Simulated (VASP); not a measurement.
# TlBi2 (P6/mmm) in VASP: single point with PBEsol

Aim: the single point of TlBi2 with PBEsol.

Everything below comes from runs of VASP 6.6.1. Logs are shortened: lines on timing, memory, paths and dates and some standing lists are left out, and cuts for length are marked.

## 1. The cell of the first run

Symmetry: P6/mmm, No. 191, hexagonal system. Conventional cell: a = 5.651 Å, b = 5.651 Å, c = 3.320 Å, α = 90.00°, β = 90.00°, γ = 120.00°. Tl (site symmetry 6/mmm) has 2 Tl at 3.32 Å and 12 Bi at 3.66 Å within 4.4 Å. Within 4.3 Å of Bi (site symmetry -6m2) lie 5 Bi at 3.26 to 3.32 Å and 6 Tl at 3.66 Å.

## 2. Single point, PBEsol

File INCAR:

```
SYSTEM = TlBi2
PREC = Accurate
ENCUT = 500
EDIFF = 1E-6
ISMEAR = 0
SIGMA = 0.1
LREAL = .False.
LASPH = .True.
NELM = 120
ALGO = Normal
ISIF = 2
LWAVE = .False.
LCHARG = .False.
GGA = PS
NBANDS = 28
GGA_COMPAT = .False.
```

File KPOINTS:

```
regular mesh
0
Gamma
  9 9 12
  0 0 0
```

File POSCAR:

```
TlBi2
1.0
    5.6510741373      0.0000000000      0.0000000000
   -2.8255370687      4.8939737616      0.0000000000
    0.0000000000      0.0000000000      3.3199470760
Tl Bi
1 2
Direct
    0.0000000000      0.0000000000      0.0000000000
    0.6666666667      0.3333333333      0.5000000000
    0.3333333333      0.6666666667      0.5000000000
```

Potentials or basis: VASP PAW PBE potentials, release 64 (Tl_d, Bi_d).

Command:

```console
> cat potpaw_PBE.64/Tl_d/POTCAR potpaw_PBE.64/Bi_d/POTCAR > POTCAR
> mpirun -np 1 vasp_std > vasp.out
```

OUTCAR:

```text
SYSTEM = TlBi2
   PREC = Accurate
   ENCUT = 500
   EDIFF = 1E-6
   ISMEAR = 0
   LREAL = .False.
   LASPH = .True.
   NELM = 120
   ISIF = 2
   GGA = PS

 ion  position               nearest neighbor table
   1  0.000  0.000  0.000-   2 3.66   3 3.66   2 3.66   3 3.66   2 3.66   2 3.66   3 3.66   3 3.66
                             2 3.66   2 3.66   3 3.66   3 3.66
   2  0.667  0.333  0.500-   3 3.26   3 3.26   3 3.26   1 3.66   1 3.66   1 3.66   1 3.66   1 3.66
                             1 3.66
   3  0.333  0.667  0.500-   2 3.26   2 3.26   2 3.26   1 3.66   1 3.66   1 3.66   1 3.66   1 3.66
                             1 3.66

  LATTYP: Found a hexagonal cell.
 ALAT       =     5.6510741373
 C/A-ratio  =     0.5874895631

  Lattice vectors:

 A1 = (   5.6510741373,   0.0000000000,   0.0000000000)
 A2 = (  -2.8255370687,   4.8939737616,   0.0000000000)
 A3 = (   0.0000000000,   0.0000000000,   3.3199470760)

Analysis of symmetry for initial positions (statically):
=====================================================================
 Subroutine PRICEL returns:
 Original cell was already a primitive cell.

 Routine SETGRP: Setting up the symmetry group for a
 hexagonal supercell.

 Subroutine GETGRP returns: Found 24 space group operations
 (whereof 24 operations were pure point group operations)
 out of a pool of 24 trial point group operations.

The static configuration has the point symmetry D_6h.

Analysis of symmetry for dynamics (positions and initial velocities):
=====================================================================
 Subroutine PRICEL returns:
 Original cell was already a primitive cell.

 Routine SETGRP: Setting up the symmetry group for a
 hexagonal supercell.

 Subroutine GETGRP returns: Found 24 space group operations
 (whereof 24 operations were pure point group operations)
 out of a pool of 24 trial point group operations.

The dynamic configuration has the point symmetry D_6h.

 Subroutine INISYM returns: Found 24 space group operations
 (whereof 24 operations are pure point group operations),
 and found     1 'primitive' translations

----------------------------------------------------------------------------------------

                                     Primitive cell

  volume of cell :      91.8171

  direct lattice vectors                    reciprocal lattice vectors
     5.651074137  0.000000000  0.000000000     0.176957509  0.102166465  0.000000000
    -2.825537069  4.893973762  0.000000000     0.000000000  0.204332930  0.000000000
     0.000000000  0.000000000  3.319947076     0.000000000  0.000000000  0.301209621

  length of vectors
     5.651074137  5.651074137  3.319947076     0.204332930  0.204332930  0.301209621

  position of ions in fractional coordinates (direct lattice)
     0.000000000  0.000000000  0.000000000
     0.666666667  0.333333333  0.500000000
     0.333333333  0.666666667  0.500000000

  ion indices of the primitive-cell ions
   primitive index   ion index
                 1           1
                 2           2
                 3           3

----------------------------------------------------------------------------------------

 KPOINTS: regular mesh

Automatic generation of k-mesh.
 Grid dimensions read from file:
 generate k-points for:    9    9   12

 Generating k-lattice:

  Cartesian coordinates                     Fractional coordinates (reciprocal lattice)
     0.019661945  0.011351829  0.000000000     0.111111111  0.000000000  0.000000000
     0.000000000  0.022703659  0.000000000     0.000000000  0.111111111  0.000000000
     0.000000000  0.000000000  0.025100802     0.000000000  0.000000000  0.083333333

  Length of vectors
     0.022703659  0.022703659  0.025100802

  Shift w.r.t. Gamma in fractional coordinates (k-lattice)
     0.000000000  0.000000000  0.000000000

 Subroutine IBZKPT returns following result:
 ===========================================

 Found     84 irreducible k-points:

 Following reciprocal coordinates:
            Coordinates               Weight
  0.000000  0.000000  0.000000      1.000000
  0.111111 -0.000000  0.000000      6.000000
  0.222222 -0.000000  0.000000      6.000000
  0.333333  0.000000  0.000000      6.000000
  0.444444 -0.000000  0.000000      6.000000
  0.111111  0.111111  0.000000      6.000000
[... 16 lines left out ...]
  0.333333  0.222222  0.083333     24.000000
  0.333333  0.333333  0.083333      4.000000
 [... further k-points ...]
   k-points           NKPTS =     84   k-points in BZ     NKDIM =     84   number of bands    NBANDS=     28
   number of dos      NEDOS =    301   number of ions     NIONS =      3
   total plane-waves  NPLWV =  42336
   dimension x,y,z NGX =    42 NGY =   42 NGZ =   24
   dimension x,y,z NGXF=    84 NGYF=   84 NGZF=   48
   ions per type =               1   2
   NGX,Y,Z   is equivalent  to a cutoff of  12.36, 12.36, 12.02 a.u.
   NGXF,Y,Z  is equivalent  to a cutoff of  24.71, 24.71, 24.04 a.u.
 SYSTEM =  TlBi2
   PREC   = accura    normal or accurate (medium, high low for compatibility)
   ISTART =      0    job   : 0-new  1-cont  2-samecut
   ICHARG =      2    charge: 1-file 2-atom 10-const
   ISPIN  =      1    spin polarized calculation?
   LNONCOLLINEAR =      F non collinear calculations
   LSORBIT =      F    spin-orbit coupling
   LASPH  =      T    aspherical Exc in radial PAW
   ENCUT  =  500.0 eV  36.75 Ry    6.06 a.u.  10.30 10.30  6.05*2*pi/ulx,y,z
   NELM   =    120;   NELMIN=  2; NELMDL= -5     # of ELM steps
   EDIFF  = 0.1E-05   stopping-criterion for ELM
   LREAL  =      F    real-space projection
   EDIFFG = 0.1E-04   stopping-criterion for IOM
   NSW    =      0    number of steps for IOM
   IBRION =     -1    ionic relax: 0-MD 1-quasi-New 2-CG
   NFREE  =      0    steps in history (QN), initial steepest desc. (CG)
   ISIF   =      2    stress and relaxation
   ISYM   =      2    0-nonsym 1-usesym 2-fastsym
   POTIM  = 0.5000    time-step for ionic-motion
   TEBEG  =    0.0;   TEEND  =   0.0 temperature during run
   PSTRESS=    0.0 pullay stress
   NELECT =      43.0000    total number of electrons
   NUPDOWN=      -1.0000    fix difference up-down
   EMIN   =  10.00;   EMAX   =-10.00  energy-range for DOS
   EFERMI =   0.00;   METHOD = LEGACY
   ISMEAR =     0;   SIGMA  =   0.10  broadening in eV -4-tet -1-fermi 0-gaus
   EFERMI_NEDOS =   21; number of points for ismear=-14 and -15
   IALGO  =     38    algorithm
   IMIX   =      4    mixing-type and parameters
     AMIX     =   0.40;   BMIX     =  1.00
     AMIX_MAG =   1.60;   BMIX_MAG =  1.00
  volume/ion in A,a.u.               =      30.61       206.54
  Fermi-wavevector in a.u.,A,eV,Ry     =   1.271324  2.402455 21.990630  1.616266
  Thomas-Fermi vector in A             =   2.404264
   LORBIT       =      0    0 simple, 1 ext, 2 COOP (PROOUT), +10 PAW based schemes
   GGA     = PS    functional components
   LHFCALC =     F    Hartree Fock is set to
   AEXX    =    0.0000 exact exchange contribution
   IVDW    =     0    specifies the selected vdW correction
   LEPSILON=     F    determine dielectric tensor
   LRPA    =     F    only Hartree local field effects (RPA)
 non-spin polarized calculation
 Gauss-broadening in eV      SIGMA  =   0.10
  energy-cutoff  :      500.00
  volume of cell :       91.82
 maximum number of plane-waves:      2356
 NGX is ok and might be reduce to    42
   NGX = 21   NGY = 21   NGZ = 13

 number of electron      42.9999980 magnetization

 Free energy of the ion-electron system (eV)
  ---------------------------------------------------
  ext. energy  EPLUGINS =         0.00000000
  ---------------------------------------------------
  free energy    TOTEN  =       -11.33328140 eV

  energy without entropy =      -11.32532288  energy(sigma->0) =      -11.32930214

 E-fermi :   7.2229     XC(G=0): -10.3381

 val. band max:        7.1642915263   @ k =   0.2222  -0.0000   0.4167
 cond. band min:       7.2281727186   @ k =   0.2222   0.2222   0.2500
 fundamental gap:      0.0638811923
 Fermi energy:         7.2228689700

 k-point     1 :       0.0000    0.0000    0.0000
  band No.  band energies     occupation
      1     -15.7542      2.00000
      2     -15.6468      2.00000
      3     -15.6356      2.00000
      4     -15.6356      2.00000
      5     -15.5598      2.00000
      6     -15.5598      2.00000
[... 20 lines left out ...]
     27      14.0876      0.00000
     28      16.5305      0.00000

 k-point     2 :       0.1111   -0.0000    0.0000
  band No.  band energies     occupation
      1     -15.7530      2.00000
      2     -15.6630      2.00000
      3     -15.6432      2.00000
      4     -15.6246      2.00000
      5     -15.5603      2.00000
      6     -15.5585      2.00000
[... 20 lines left out ...]
     27      14.1540      0.00000
     28      16.3097      0.00000

 k-point     3 :       0.2222   -0.0000    0.0000
  band No.  band energies     occupation
      1     -15.7494      2.00000
      2     -15.6848      2.00000
      3     -15.6587      2.00000
      4     -15.6162      2.00000
      5     -15.5616      2.00000
      6     -15.5551      2.00000
[... 20 lines left out ...]
     27      14.3026      0.00000
     28      15.8131      0.00000

 k-point     4 :       0.3333    0.0000    0.0000
  band No.  band energies     occupation
      1     -15.7434      2.00000
      2     -15.7046      2.00000
      3     -15.6727      2.00000
      4     -15.6129      2.00000
      5     -15.5630      2.00000
      6     -15.5503      2.00000
[... 20 lines left out ...]
     27      14.5451      0.00000
     28      15.3279      0.00000

 k-point     5 :       0.4444   -0.0000    0.0000
  band No.  band energies     occupation
      1     -15.7354      2.00000
      2     -15.7201      2.00000
      3     -15.6806      2.00000
      4     -15.6120      2.00000
      5     -15.5639      2.00000
      6     -15.5463      2.00000
[... 20 lines left out ...]
     27      14.5721      0.00000
     28      14.8361      0.00000

 k-point     6 :       0.1111    0.1111    0.0000
  band No.  band energies     occupation
      1     -15.7506      2.00000
      2     -15.6783      2.00000
      3     -15.6563      2.00000
      4     -15.6160      2.00000
      5     -15.5613      2.00000
      6     -15.5561      2.00000
[... 463 lines left out ...]
      5     -15.5705      2.00000
      6     -15.5492      2.00000
[... 20 lines left out ...]
     27      13.5628      0.00000
     28      14.7346      0.00000

 k-point    22 :       0.2222    0.2222    0.0833
  band No.  band energies     occupation
      1     -15.7264      2.00000
      2     -15.6974      2.00000
      3     -15.6878      2.00000
      4     -15.5899      2.00000
      5     -15.5703      2.00000
      6     -15.5514      2.00000
[... 20 lines left out ...]
     27      13.6370      0.00000
     28      15.5812      0.00000

 k-point    23 :       0.3333    0.2222    0.0833
  band No.  band energies     occupation
      1     -15.7191      2.00000
      2     -15.7085      2.00000
      3     -15.6964      2.00000
      4     -15.5813      2.00000
      5     -15.5713      2.00000
      6     -15.5454      2.00000
[... 20 lines left out ...]
     27      13.3071      0.00000
     28      15.0720      0.00000

 k-point    24 :       0.3333    0.3333    0.0833
  band No.  band energies     occupation
      1     -15.7121      2.00000
      2     -15.7121      2.00000
      3     -15.7049      2.00000
      4     -15.5719      2.00000
      5     -15.5618      2.00000
      6     -15.5618      2.00000
[... 20 lines left out ...]
     27      13.1168      0.00000
     28      14.9138      0.00000

 [... further k-points ...]

------------------------ aborting loop because EDIFF is reached ----------------------------------------

  FORCE on cell =-STRESS in cart. coord.  units (eV):
  Direction    XX          YY          ZZ          XY          YZ          ZX
  --------------------------------------------------------------------------------------
  -------------------------------------------------------------------------------------
  Total       -0.0402081     -0.0402081     -0.0370055      0.0000000      0.0000000     -0.0000000
  in kB       -0.7016176     -0.7016176     -0.6457334      0.0000000      0.0000000     -0.0000000
  external PRESSURE =      -0.6829895 kB  Pullay stress =       0.0000000 kB

 VOLUME and BASIS-vectors are now :
 -----------------------------------------------------------------------------
  energy-cutoff  :      500.00
  volume of cell :       91.82
      direct lattice vectors                 reciprocal lattice vectors
     5.651074137  0.000000000  0.000000000     0.176957509  0.102166465  0.000000000
    -2.825537069  4.893973762  0.000000000     0.000000000  0.204332930  0.000000000
     0.000000000  0.000000000  3.319947076     0.000000000  0.000000000  0.301209621

 POSITION                                       TOTAL-FORCE (eV/Angst)
 -----------------------------------------------------------------------------------
      0.00000      0.00000      0.00000         0.000000     -0.000000      0.000000
      2.82554      1.63132      1.65997        -0.000000      0.000000      0.000000
     -0.00000      3.26265      1.65997         0.000000     -0.000000      0.000000
 -----------------------------------------------------------------------------------
    total drift:                                0.000000      0.000000     -0.000000

  FREE ENERGIE OF THE ION-ELECTRON SYSTEM (eV)
  ---------------------------------------------------
  free  energy   TOTEN  =       -11.3332813987 eV

  energy  without entropy=      -11.3253228762  energy(sigma->0) =      -11.32930214
```

Wall time 3.3 min (1 thread of Intel Xeon (Emerald Rapids), shared host); peak memory 0.32 GiB.

Results:

| Property | Result |
| --- | --- |
| Free energy | -11.3333 eV |
| Pressure | -0.1 GPa |
| Band gap on the k mesh | zero (an odd number of electrons rules out a gap without spin polarisation) |

Caveat: the PAW data sets were made with another functional, which shifts forces and pressure a little; spin-orbit coupling is left out, which moves the levels of the heavy elements.

The gap in the log of VASP goes by the Fermi energy; the results here count the filled bands.